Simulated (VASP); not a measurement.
# Ta3Ru (I4mm) in VASP: notebook

Runs on Ta3Ru. Level: PBEsol. Tasks: single point.

Program: VASP 6.6.1. These are calculated values, not measurements. Logs are shortened: lines on timing, memory, paths and dates and some standing lists are left out, and cuts for length are marked.

## 1. The cell of the first run

The structure is tetragonal, space group I4mm (No. 107). The conventional cell has a = 4.520 Å, b = 4.520 Å, c = 6.392 Å, α = 90.00°, β = 90.00°, γ = 90.00°. Within 3.6 Å of Ta (site symmetry 2mm) lie 10 Ta at 2.71 to 3.20 Å and 4 Ru at 2.77 Å. Ta (site symmetry 4mm) has 8 Ta at 2.71 to 2.83 Å and 6 Ru at 3.10 to 3.30 Å within 3.6 Å. Ru (site symmetry 4mm) has 14 Ta at 2.77 to 3.30 Å within 3.6 Å.

## 2. Single point, PBEsol (atom 3 (Ta) moved -0.100 Å along Cartesian [0 1 0])

INCAR

```
PREC = Accurate ; ENCUT = 520
EDIFF = 1E-7 ; ISMEAR = 0
SIGMA = 0.15 ; LREAL = False
LASPH = True ; NELM = 80
ALGO = Fast ; ISIF = 2
LWAVE = False ; LCHARG = False
GGA = PS ; NBANDS = 32
```

KPOINTS

```
regular mesh
0
Gamma
  14 14 14
```

POSCAR

```
Ta3Ru
1.0
    0.0000000000      3.1961400299      3.1961400299
    3.1961400299      0.0000000000      3.1961400299
    3.1961400299      3.1961400299      0.0000000000
Ta Ru
3 1
Direct
    0.2500000000      0.2500000000      0.2500000000
    0.7500000000      0.7500000000      0.7500000000
    0.4843561297      0.5156438703      0.4843561297
    0.0000000000      0.0000000000      0.0000000000
```

Potentials or basis: VASP PAW PBE potentials, release 64 (Ta_pv, Ru_pv).

The run is started by

```bash
cat potpaw_PBE.64/Ta_pv/POTCAR potpaw_PBE.64/Ru_pv/POTCAR > POTCAR
mpirun -np 1 vasp_std > vasp.out
```

OUTCAR:

```text
PREC = Accurate
   ENCUT = 520
   EDIFF = 1E-7
   ISMEAR = 0
   LREAL = False
   LASPH = True
   NELM = 80
   ISIF = 2
   GGA = PS

 ion  position               nearest neighbor table
   1  0.250  0.250  0.250-   3 2.71   3 2.71   4 2.77   4 2.77   4 2.77   4 2.77   3 2.83   3 2.83
                             2 3.20   2 3.20   2 3.20   2 3.20   2 3.20   2 3.20
   2  0.750  0.750  0.750-   3 2.71   3 2.71   4 2.77   4 2.77   4 2.77   4 2.77   3 2.83   3 2.83
                             1 3.20   1 3.20   1 3.20   1 3.20   1 3.20   1 3.20
   3  0.484  0.516  0.484-   1 2.71   1 2.71   2 2.71   2 2.71   2 2.83   1 2.83   2 2.83   1 2.83
                             4 3.10   4 3.20   4 3.20   4 3.20   4 3.20   4 3.30
   4  0.000  0.000  0.000-   2 2.77   2 2.77   2 2.77   1 2.77   1 2.77   1 2.77   2 2.77   1 2.77
                             3 3.10   3 3.20   3 3.20   3 3.20   3 3.20   3 3.30

  LATTYP: Found a face centered cubic cell.
 ALAT       =     6.3922800598

  Lattice vectors:

 A1 = (   0.0000000000,   3.1961400299,   3.1961400299)
 A2 = (   3.1961400299,   0.0000000000,   3.1961400299)
 A3 = (   3.1961400299,   3.1961400299,   0.0000000000)

Analysis of symmetry for initial positions (statically):
=====================================================================
 Subroutine PRICEL returns:
 Original cell was already a primitive cell.

 Routine SETGRP: Setting up the symmetry group for a
 face centered cubic supercell.

 Subroutine GETGRP returns: Found  8 space group operations
 (whereof  8 operations were pure point group operations)
 out of a pool of 48 trial point group operations.

The static configuration has the point symmetry C_4v.

Analysis of symmetry for dynamics (positions and initial velocities):
=====================================================================
 Subroutine PRICEL returns:
 Original cell was already a primitive cell.

 Routine SETGRP: Setting up the symmetry group for a
 face centered cubic supercell.

 Subroutine GETGRP returns: Found  8 space group operations
 (whereof  8 operations were pure point group operations)
 out of a pool of 48 trial point group operations.

The dynamic configuration has the point symmetry C_4v.

 Subroutine INISYM returns: Found  8 space group operations
 (whereof  8 operations are pure point group operations),
 and found     1 'primitive' translations

----------------------------------------------------------------------------------------

                                     Primitive cell

  volume of cell :      65.2991

  direct lattice vectors                    reciprocal lattice vectors
     0.000000000  3.196140030  3.196140030    -0.156438703  0.156438703  0.156438703
     3.196140030  0.000000000  3.196140030     0.156438703 -0.156438703  0.156438703
     3.196140030  3.196140030  0.000000000     0.156438703  0.156438703 -0.156438703

  length of vectors
     4.520024578  4.520024578  4.520024578     0.270959781  0.270959781  0.270959781

  position of ions in fractional coordinates (direct lattice)
     0.250000000  0.250000000  0.250000000
     0.750000000  0.750000000  0.750000000
     0.484356130  0.515643870  0.484356130
     0.000000000  0.000000000  0.000000000

  ion indices of the primitive-cell ions
   primitive index   ion index
                 1           1
                 2           2
                 3           3
                 4           4

----------------------------------------------------------------------------------------

 KPOINTS: regular mesh

Automatic generation of k-mesh.
 Grid dimensions read from file:
 generate k-points for:   14   14   14

 Generating k-lattice:

  Cartesian coordinates                     Fractional coordinates (reciprocal lattice)
    -0.011174193  0.011174193  0.011174193     0.071428571  0.000000000  0.000000000
     0.011174193 -0.011174193  0.011174193     0.000000000  0.071428571  0.000000000
     0.011174193  0.011174193 -0.011174193     0.000000000  0.000000000  0.071428571

  Length of vectors
     0.019354270  0.019354270  0.019354270

  Shift w.r.t. Gamma in fractional coordinates (k-lattice)
     0.000000000  0.000000000  0.000000000

 Subroutine IBZKPT returns following result:
 ===========================================

 Found    244 irreducible k-points:

 Following reciprocal coordinates:
            Coordinates               Weight
  0.000000  0.000000  0.000000      1.000000
  0.071429  0.000000  0.000000      8.000000
  0.142857  0.000000  0.000000      8.000000
  0.214286  0.000000  0.000000      8.000000
  0.285714  0.000000  0.000000      8.000000
  0.357143  0.000000  0.000000      8.000000
[... 16 lines left out ...]
 -0.428571  0.071429  0.000000     16.000000
  0.071429  0.000000 -0.428571      8.000000
 [... further k-points ...]
   k-points           NKPTS =    244   k-points in BZ     NKDIM =    244   number of bands    NBANDS=     32
   number of dos      NEDOS =    301   number of ions     NIONS =      4
   total plane-waves  NPLWV =  46656
   dimension x,y,z NGX =    36 NGY =   36 NGZ =   36
   dimension x,y,z NGXF=    72 NGYF=   72 NGZF=   72
   ions per type =               3   1
   NGX,Y,Z   is equivalent  to a cutoff of  13.24, 13.24, 13.24 a.u.
   NGXF,Y,Z  is equivalent  to a cutoff of  26.48, 26.48, 26.48 a.u.
 SYSTEM =  unknown system
   PREC   = accura    normal or accurate (medium, high low for compatibility)
   ISTART =      0    job   : 0-new  1-cont  2-samecut
   ICHARG =      2    charge: 1-file 2-atom 10-const
   ISPIN  =      1    spin polarized calculation?
   LNONCOLLINEAR =      F non collinear calculations
   LSORBIT =      F    spin-orbit coupling
   LASPH  =      T    aspherical Exc in radial PAW
   ENCUT  =  520.0 eV  38.22 Ry    6.18 a.u.   8.40  8.40  8.40*2*pi/ulx,y,z
   NELM   =     80;   NELMIN=  2; NELMDL= -5     # of ELM steps
   EDIFF  = 0.1E-06   stopping-criterion for ELM
   LREAL  =      F    real-space projection
   EDIFFG = 0.1E-05   stopping-criterion for IOM
   NSW    =      0    number of steps for IOM
   IBRION =     -1    ionic relax: 0-MD 1-quasi-New 2-CG
   NFREE  =      0    steps in history (QN), initial steepest desc. (CG)
   ISIF   =      2    stress and relaxation
   ISYM   =      2    0-nonsym 1-usesym 2-fastsym
   POTIM  = 0.5000    time-step for ionic-motion
   TEBEG  =    0.0;   TEEND  =   0.0 temperature during run
   PSTRESS=    0.0 pullay stress
   NELECT =      47.0000    total number of electrons
   NUPDOWN=      -1.0000    fix difference up-down
   EMIN   =  10.00;   EMAX   =-10.00  energy-range for DOS
   EFERMI =   0.00;   METHOD = LEGACY
   ISMEAR =     0;   SIGMA  =   0.15  broadening in eV -4-tet -1-fermi 0-gaus
   EFERMI_NEDOS =   21; number of points for ismear=-14 and -15
   IALGO  =     68    algorithm
   IMIX   =      4    mixing-type and parameters
     AMIX     =   0.40;   BMIX     =  1.00
     AMIX_MAG =   1.60;   BMIX_MAG =  1.00
  volume/ion in A,a.u.               =      16.32       110.17
  Fermi-wavevector in a.u.,A,eV,Ry     =   1.467140  2.772493 29.286550  2.152501
  Thomas-Fermi vector in A             =   2.582794
   LORBIT       =      0    0 simple, 1 ext, 2 COOP (PROOUT), +10 PAW based schemes
   GGA     = PS    functional components
   LHFCALC =     F    Hartree Fock is set to
   AEXX    =    0.0000 exact exchange contribution
   IVDW    =     0    specifies the selected vdW correction
   LEPSILON=     F    determine dielectric tensor
   LRPA    =     F    only Hartree local field effects (RPA)
 non-spin polarized calculation
 RMM-DIIS sequential band-by-band and
 Gauss-broadening in eV      SIGMA  =   0.15
  energy-cutoff  :      520.00
  volume of cell :       65.30
 maximum number of plane-waves:      1807
 NGX is ok and might be reduce to    36
   NGX = 17   NGY = 17   NGZ = 17

 number of electron      46.9999999 magnetization

 Free energy of the ion-electron system (eV)
  ---------------------------------------------------
  ext. energy  EPLUGINS =         0.00000000
  ---------------------------------------------------
  free energy    TOTEN  =       -48.60663257 eV

  energy without entropy =      -48.58037160  energy(sigma->0) =      -48.59350208

 E-fermi :   7.3370     XC(G=0): -13.2318

 val. band max:        7.3352711036   @ k =   0.0714   0.5000   0.4286
 cond. band min:       7.3460468790   @ k =  -0.3571   0.4286   0.0714
 fundamental gap:      0.0107757753
 Fermi energy:         7.3370415560

 k-point     1 :       0.0000    0.0000    0.0000
  band No.  band energies     occupation
      1     -35.4096      2.00000
      2     -35.4090      2.00000
      3     -35.4090      2.00000
      4     -26.8420      2.00000
      5     -26.8420      2.00000
      6     -26.7730      2.00000
[... 24 lines left out ...]
     31      12.8994      0.00000
     32      12.9329      0.00000

 k-point     2 :       0.0714    0.0000    0.0000
  band No.  band energies     occupation
      1     -35.4097      2.00000
      2     -35.4091      2.00000
      3     -35.4090      2.00000
      4     -26.8659      2.00000
      5     -26.8487      2.00000
      6     -26.7810      2.00000
[... 24 lines left out ...]
     31      12.3931      0.00000
     32      12.9166      0.00000

 k-point     3 :       0.1429    0.0000    0.0000
  band No.  band energies     occupation
      1     -35.4099      2.00000
      2     -35.4093      2.00000
      3     -35.4090      2.00000
      4     -26.8990      2.00000
      5     -26.8652      2.00000
      6     -26.8081      2.00000
[... 24 lines left out ...]
     31      12.0256      0.00000
     32      12.8448      0.00000

 k-point     4 :       0.2143    0.0000    0.0000
  band No.  band energies     occupation
      1     -35.4102      2.00000
      2     -35.4097      2.00000
      3     -35.4090      2.00000
      4     -26.9178      2.00000
      5     -26.8858      2.00000
      6     -26.8347      2.00000
[... 654 lines left out ...]
     31      11.5695      0.00000
     32      12.0012      0.00000

 k-point    23 :      -0.4286    0.0714    0.0000
  band No.  band energies     occupation
      1     -35.4114      2.00000
      2     -35.4109      2.00000
      3     -35.4088      2.00000
      4     -26.9505      2.00000
      5     -26.9113      2.00000
      6     -26.8559      2.00000
[... 24 lines left out ...]
     31      11.6639      0.00000
     32      11.8530      0.00000

 k-point    24 :       0.0714    0.0000   -0.4286
  band No.  band energies     occupation
      1     -35.4114      2.00000
      2     -35.4110      2.00000
      3     -35.4087      2.00000
      4     -26.9352      2.00000
      5     -26.9242      2.00000
      6     -26.8610      2.00000
[... 24 lines left out ...]
     31      11.6114      0.00000
     32      11.9261      0.00000

 [... further k-points ...]
[... 5 lines left out ...]
  --------------------------------------------------------------------------------------
  -------------------------------------------------------------------------------------
  Total        0.3434373      0.3042022      0.3434373     -0.0000000      0.0000000      0.0000000
  in kB        8.4265677      7.4638951      8.4265677     -0.0000000      0.0000000      0.0000000
  external PRESSURE =       8.1056768 kB  Pullay stress =       0.0000000 kB

 VOLUME and BASIS-vectors are now :
 -----------------------------------------------------------------------------
  energy-cutoff  :      520.00
  volume of cell :       65.30
      direct lattice vectors                 reciprocal lattice vectors
     0.000000000  3.196140030  3.196140030    -0.156438703  0.156438703  0.156438703
     3.196140030  0.000000000  3.196140030     0.156438703 -0.156438703  0.156438703
     3.196140030  3.196140030  0.000000000     0.156438703  0.156438703 -0.156438703

 POSITION                                       TOTAL-FORCE (eV/Angst)
 -----------------------------------------------------------------------------------
      1.59807      1.59807      1.59807         0.000000     -0.656896      0.000000
      4.79421      4.79421      4.79421         0.000000     -0.656896      0.000000
      3.19614      3.09614      3.19614         0.000000      1.706264      0.000000
      0.00000      0.00000      0.00000         0.000000     -0.392471      0.000000
 -----------------------------------------------------------------------------------
    total drift:                               -0.000000     -0.000014      0.000000

  FREE ENERGIE OF THE ION-ELECTRON SYSTEM (eV)
  ---------------------------------------------------
  free  energy   TOTEN  =       -48.6066325726 eV

  energy  without entropy=      -48.5803715965  energy(sigma->0) =      -48.59350208
```

It took 21 min on 1 thread of Oxide Virtual Turin-like, shared host; peak memory 0.51 GiB.

What came out:

```
Free energy   : -48.6066 eV
Pressure      : 0.8 GPa
Largest force : 1.706 eV/Å
```

Forces on the atoms (eV/Å):
```
Ta   0.000 -0.657  0.000
Ta   0.000 -0.657  0.000
Ta   0.000  1.706  0.000
Ru   0.000 -0.392  0.000
```

Stress tensor (GPa, compression positive):
```
0.84 0.00 0.00
0.00 0.75 0.00
0.00 0.00 0.84
```

Caveat: the cell differs from its parent crystal (atom 3 (Ta) moved -0.100 Å along Cartesian [0 1 0]); the PAW data sets were made with another functional, which shifts forces and pressure a little; spin-orbit coupling is left out, which moves the levels of the heavy elements.

## 3. Single point, PBEsol (atom 3 (Ta) moved +0.080 Å along Cartesian [0 1 0])

INCAR

```
PREC = Accurate ; ENCUT = 520
EDIFF = 1E-6 ; ISMEAR = 0
SIGMA = 0.15 ; LREAL = F
LASPH = T ; NELM = 80
ALGO = Fast ; ISIF = 2
LWAVE = F ; LCHARG = F
GGA = PS ; NBANDS = 32
```

KPOINTS

```
Automatic mesh
0
Gamma
  14 14 14
```

Changes to POSCAR since step 2:

```diff
@@ -10,3 +10,3 @@
     0.7500000000      0.7500000000      0.7500000000
-    0.4843561297      0.5156438703      0.4843561297
+    0.5125150962      0.4874849038      0.5125150962
     0.0000000000      0.0000000000      0.0000000000
```

Potentials or basis: VASP PAW PBE potentials, release 64 (Ta_pv, Ru_pv).

The run is started by

```bash
cat potpaw_PBE.64/Ta_pv/POTCAR potpaw_PBE.64/Ru_pv/POTCAR > POTCAR
mpirun -np 1 vasp_std > vasp.out
```

Run time: 14 min. Hardware: 1 thread of Oxide Virtual Turin-like, shared host; peak memory 0.51 GiB.

The run converged. Its results:

| Quantity | Value |
| --- | --- |
| Free energy | -48.6374 eV |
| Pressure | 0.6 GPa |
| Largest force | 1.370 eV/Å |

Forces in eV/Å, atoms in the order of the input:
```
Ta   0.000  0.530  0.000
Ta   0.000  0.530  0.000
Ta   0.000 -1.370  0.000
Ru   0.000  0.311  0.000
```

Levels at points of the mesh, in eV from the Fermi level:
| k point | band 20 | band 21 | band 22 | band 23 | band 24 | band 25 | band 26 | band 27 | band 28 | band 29 |
| --- | --- | --- | --- | --- | --- | --- | --- | --- | --- | --- |
| (0.00, 0.00, 0.00) | -1.86 | -1.85 | -0.18 | -0.14 | -0.14 | 1.01 | 1.02 | 4.57 | 4.68 | 5.15 |
| (0.50, 0.00, 0.00) | -2.32 | -2.29 | -1.90 | -1.50 | -1.47 | 1.73 | 1.73 | 2.71 | 2.72 | 3.20 |
| (0.50, 0.50, 0.00) | -1.58 | -0.23 | -0.16 | 0.35 | 0.76 | 0.86 | 0.89 | 1.62 | 1.63 | 2.95 |
| (0.50, 0.00, 0.50) | -1.55 | -0.21 | -0.21 | 0.41 | 0.82 | 0.82 | 0.88 | 1.63 | 1.63 | 2.89 |

Caveat: the cell differs from its parent crystal (atom 3 (Ta) moved +0.080 Å along Cartesian [0 1 0]); the PAW data sets were made with another functional, which shifts forces and pressure a little; spin-orbit coupling is left out, which moves the levels of the heavy elements.

[end of part 1 of 2]
